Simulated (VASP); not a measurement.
# AlAs (F-43m): band edges, masses and strain, part 3 of 3

Wanted: where the band edges of AlAs lie, how heavy the carriers are and how strain moves the gap. The start is a cell from a database of measured crystal structures.

VASP 6.6.1, plane waves and PAW; the level of theory is named at each step.

So far, least gap on mesh and path (eV): step 3 (bands on a dense mesh) 1.32; step 8 (bands on the mesh of the strain series) 1.32; step 10 (bands of the strained cell, strain hydrostatic -0.5 %) 1.29; step 12 (bands of the strained cell, strain hydrostatic 0.5 %) 1.34; step 16 (bands of the strained cell, strain along x 0.5 %) 1.31.

## Step 18: Orbitals for bands with HSE06

This step: PBE; plane waves and PAW (Al, As) (VASP 6.6.1).

The hybrid starts from PBE orbitals, which saves many expensive cycles.

Input file INCAR:

```
SYSTEM = AlAs
PREC = Accurate
ENCUT = 400
EDIFF = 1E-05
NELM = 100
ISMEAR = 0
SIGMA = 0.02
LREAL = .FALSE.
ALGO = Normal
GGA = PE
NBANDS = 10
LORBIT = 11
LWAVE = .TRUE.
LCHARG = .FALSE.
KPAR = 4
```

Input file POSCAR:

```
AlAs
1.0
    0.0000000000      2.8304000000      2.8304000000
    2.8304000000      0.0000000000      2.8304000000
    2.8304000000      2.8304000000      0.0000000000
Al As
1 1
Direct
    0.0000000000      0.0000000000      0.0000000000
    0.2500000000      0.2500000000      0.2500000000
```

Input file KPOINTS:

```
Automatic mesh
0
Gamma
4 4 4
0 0 0
```

PAW data sets: Al and As (PBE family, release 64).

Command:

```bash
> mpirun -np 4 vasp_std
```

Run time: 2 s. Hardware: 4 MPI ranks of AMD EPYC 7R43, shared host; peak memory 0.46 GiB.

A gap read on the k-mesh alone can miss the band edges.

Numbers from this step:

```yaml
scf_cycles: 11
bands: 10
irreducible_k_points: 8
symmetry_operations: 24
free_energy_toten: -9.256 eV
fermi_energy: 4.022 eV
pressure: 3.076 GPa
gap_on_the_k_mesh: 1.410 eV
least_direct_gap_on_the_k_mesh: 2.054 eV
```

At this level the gap is 1.41 eV on the k-mesh of the self-consistent run, which can miss the band edges.

## Step 19: Bands with HSE06

This step: HSE06; plane waves and PAW (Al, As) (VASP 6.6.1).

A quarter of screened exact exchange corrects much of the semilocal gap error; its cost forces a coarser mesh.

Input file INCAR:

```
SYSTEM = AlAs
PREC = Accurate
ENCUT = 400
EDIFF = 1E-06
NELM = 100
ISMEAR = 0
SIGMA = 0.02
LREAL = .FALSE.
ALGO = Normal
LHFCALC = .TRUE.
AEXX = 0.25
GGA = PE
HFSCREEN = 0.2
LASPH = .TRUE.
NBANDS = 10
PRECFOCK = Fast
LORBIT = 11
LWAVE = .FALSE.
LCHARG = .FALSE.
KPAR = 4
ISIF = 2
```

POSCAR is that of step 18.

KPOINTS is that of step 18.

Input file KPOINTS_OPT:

```
Line mode
8
Line-mode
Reciprocal
  0.00000000   0.00000000   0.00000000 GAMMA
  0.50000000   0.00000000   0.50000000 X

  0.50000000   0.00000000   0.50000000 X
  0.50000000   0.25000000   0.75000000 W

  0.50000000   0.25000000   0.75000000 W
  0.37500000   0.37500000   0.75000000 K

  0.37500000   0.37500000   0.75000000 K
  0.00000000   0.00000000   0.00000000 GAMMA

  0.00000000   0.00000000   0.00000000 GAMMA
  0.50000000   0.50000000   0.50000000 L

  0.50000000   0.50000000   0.50000000 L
  0.62500000   0.25000000   0.62500000 U

  0.62500000   0.25000000   0.62500000 U
  0.50000000   0.25000000   0.75000000 W

  0.50000000   0.25000000   0.75000000 W
  0.50000000   0.50000000   0.50000000 L

  0.50000000   0.50000000   0.50000000 L
  0.37500000   0.37500000   0.75000000 K

  0.62500000   0.25000000   0.62500000 U
  0.50000000   0.00000000   0.50000000 X
```

The run starts from files that an earlier step left in the folder.

Command:

```bash
> mpirun -np 4 vasp_std
```

The job ended after 1.7 min (4 MPI ranks; peak memory 0.86 GiB).

The k-mesh is coarse for exact exchange; levels may shift by about 0.1 eV on a finer one.

Numbers from this step:

| Quantity | Value |
| --- | --- |
| SCF cycles | 10 |
| free energy (TOTEN) | -10.90 eV |
| Fermi energy | 3.541 eV |
| pressure | 0.9093 GPa |
| least gap on mesh and path | 2.117 eV |
| least direct gap on mesh and path | 2.986 eV |

Electronic bands along the path, in eV, zero at the valence-band top; v1 is the highest filled band, c1 the lowest empty one:

| point | v3 | v2 | v1 | c1 | c2 | c3 | c4 |
| --- | --- | --- | --- | --- | --- | --- | --- |
| Γ | 0.00 | 0.00 | 0.00 | 2.99 | 5.17 | 5.17 | 5.17 |
| 0.57 of the way | -3.98 | -1.69 | -1.69 | 3.05 | 4.26 | 8.50 | 8.50 |
| X | -5.97 | -2.38 | -2.38 | 2.12 | 3.03 | 11.68 | 11.68 |
| 0.57 of the way | -5.76 | -3.04 | -2.81 | 3.52 | 4.51 | 8.82 | 9.54 |
| W | -5.59 | -3.44 | -3.04 | 5.13 | 6.67 | 6.74 | 6.95 |
| 0.57 of the way | -5.65 | -3.62 | -2.38 | 3.69 | 5.95 | 8.01 | 8.68 |
| K | -5.68 | -3.70 | -1.97 | 2.97 | 5.87 | 9.33 | 9.54 |
| 0.57 of the way | -3.42 | -1.69 | -0.33 | 4.59 | 5.56 | 5.89 | 6.87 |
| Γ | 0.00 | 0.00 | 0.00 | 2.99 | 5.17 | 5.17 | 5.17 |
| 0.43 of the way | -3.04 | -0.42 | -0.42 | 3.59 | 5.78 | 5.78 | 6.90 |
| L | -6.12 | -0.90 | -0.90 | 2.96 | 5.57 | 5.57 | 8.73 |
| 0.43 of the way | -5.91 | -2.33 | -1.26 | 3.85 | 5.59 | 6.52 | 9.09 |
| U | -5.68 | -3.70 | -1.97 | 2.97 | 5.87 | 9.33 | 9.54 |
| 0.43 of the way | -5.65 | -3.62 | -2.38 | 3.69 | 5.95 | 8.01 | 8.68 |
| W | -5.59 | -3.44 | -3.04 | 5.13 | 6.67 | 6.74 | 6.95 |
| 0.57 of the way | -5.85 | -2.57 | -1.47 | 4.35 | 5.05 | 7.17 | 9.00 |
| L | -6.12 | -0.90 | -0.90 | 2.96 | 5.57 | 5.57 | 8.73 |
| 0.43 of the way | -5.91 | -2.33 | -1.26 | 3.85 | 5.59 | 6.52 | 9.09 |
| K | -5.68 | -3.70 | -1.97 | 2.97 | 5.87 | 9.33 | 9.54 |
| jump to U | -5.68 | -3.70 | -1.97 | 2.97 | 5.87 | 9.33 | 9.54 |
| 0.57 of the way | -5.91 | -2.82 | -2.30 | 2.43 | 3.58 | 10.99 | 11.06 |
| X | -5.97 | -2.38 | -2.38 | 2.12 | 3.03 | 11.68 | 11.68 |

Of the projections kept (Al, As), the largest for each band there; the rest of the weight can lie on other orbitals:

```
point       v3       v2       v1       c1       c2       c3       c4
    Γ  As 0.92  As 0.92  As 0.92  As 0.61  Al 0.71  Al 0.71  Al 0.71
    X  Al 0.55  As 0.77  As 0.77  As 0.57  Al 0.61  As 0.62  As 0.62
    W  Al 0.58  As 0.80  As 0.73  As 0.98  As 0.58  Al 0.57  Al 0.52
    K  Al 0.56  As 0.76  As 0.78  Al 0.50  As 0.64  As 0.63  As 0.52
    Γ  As 0.92  As 0.92  As 0.92  As 0.61  Al 0.71  Al 0.71  Al 0.71
    L  As 0.54  As 0.83  As 0.83  Al 0.56  Al 0.55  Al 0.55  As 0.87
```

At this level the gap is 2.12 eV.

## Step 20: Results

```yaml
gap_pbesol: 1.32 eV
gap_with_spin_orbit_coupling: 1.22 eV
gap_hse06_without_spin_orbit_coupling: 2.12 eV
electron_masses_over_edge_bands_and_x_y_z_with_spin_orbit_coupling: 0.23 to 0.82 electron masses
hole_masses_over_edge_bands_and_x_y_z_with_spin_orbit_coupling: 0.15 to 0.46 electron masses
mean_electronic_dielectric_constant: 9.52
```

In this F-43m structure, which need not be the stable phase, the PBEsol gap is 1.32 eV and indirect; the smallest direct gap is 1.98 eV. Spin-orbit coupling changes the gap by -0.10 eV. HSE06, on a coarser mesh, gives 2.12 eV, 0.80 eV more. The two step lengths give masses within 3 % of each other, so the edges are near parabolic along x, y and z; other directions were not tested. The strain series leaves spin-orbit coupling out, which changes how the degenerate top splits under uniaxial strain, so those slopes would differ with it. Stretching all axes by 0.5 % moves the gap by +26 meV. Where a small direct gap sets a mass, a semilocal functional that makes the gap too small makes the mass too light; phonons, excitons and temperature are left out.

[Lines on the potential files, build, host, timing and source positions are cut from VASP's logs without a mark.]

[Logs are printed without paths, hosts, clocks, repeated set-up lines and the standing remarks that a program may print on its own settings, such as how far it seeks lower states.]

[Hosts, paths, dates, database ids (printed as entryN), source tags and the programs' standing remarks are cut or masked in the printed files.]

[In band tables of VASP the shares of atoms and orbitals are scaled to a sum of 1 inside the atoms' spheres.]
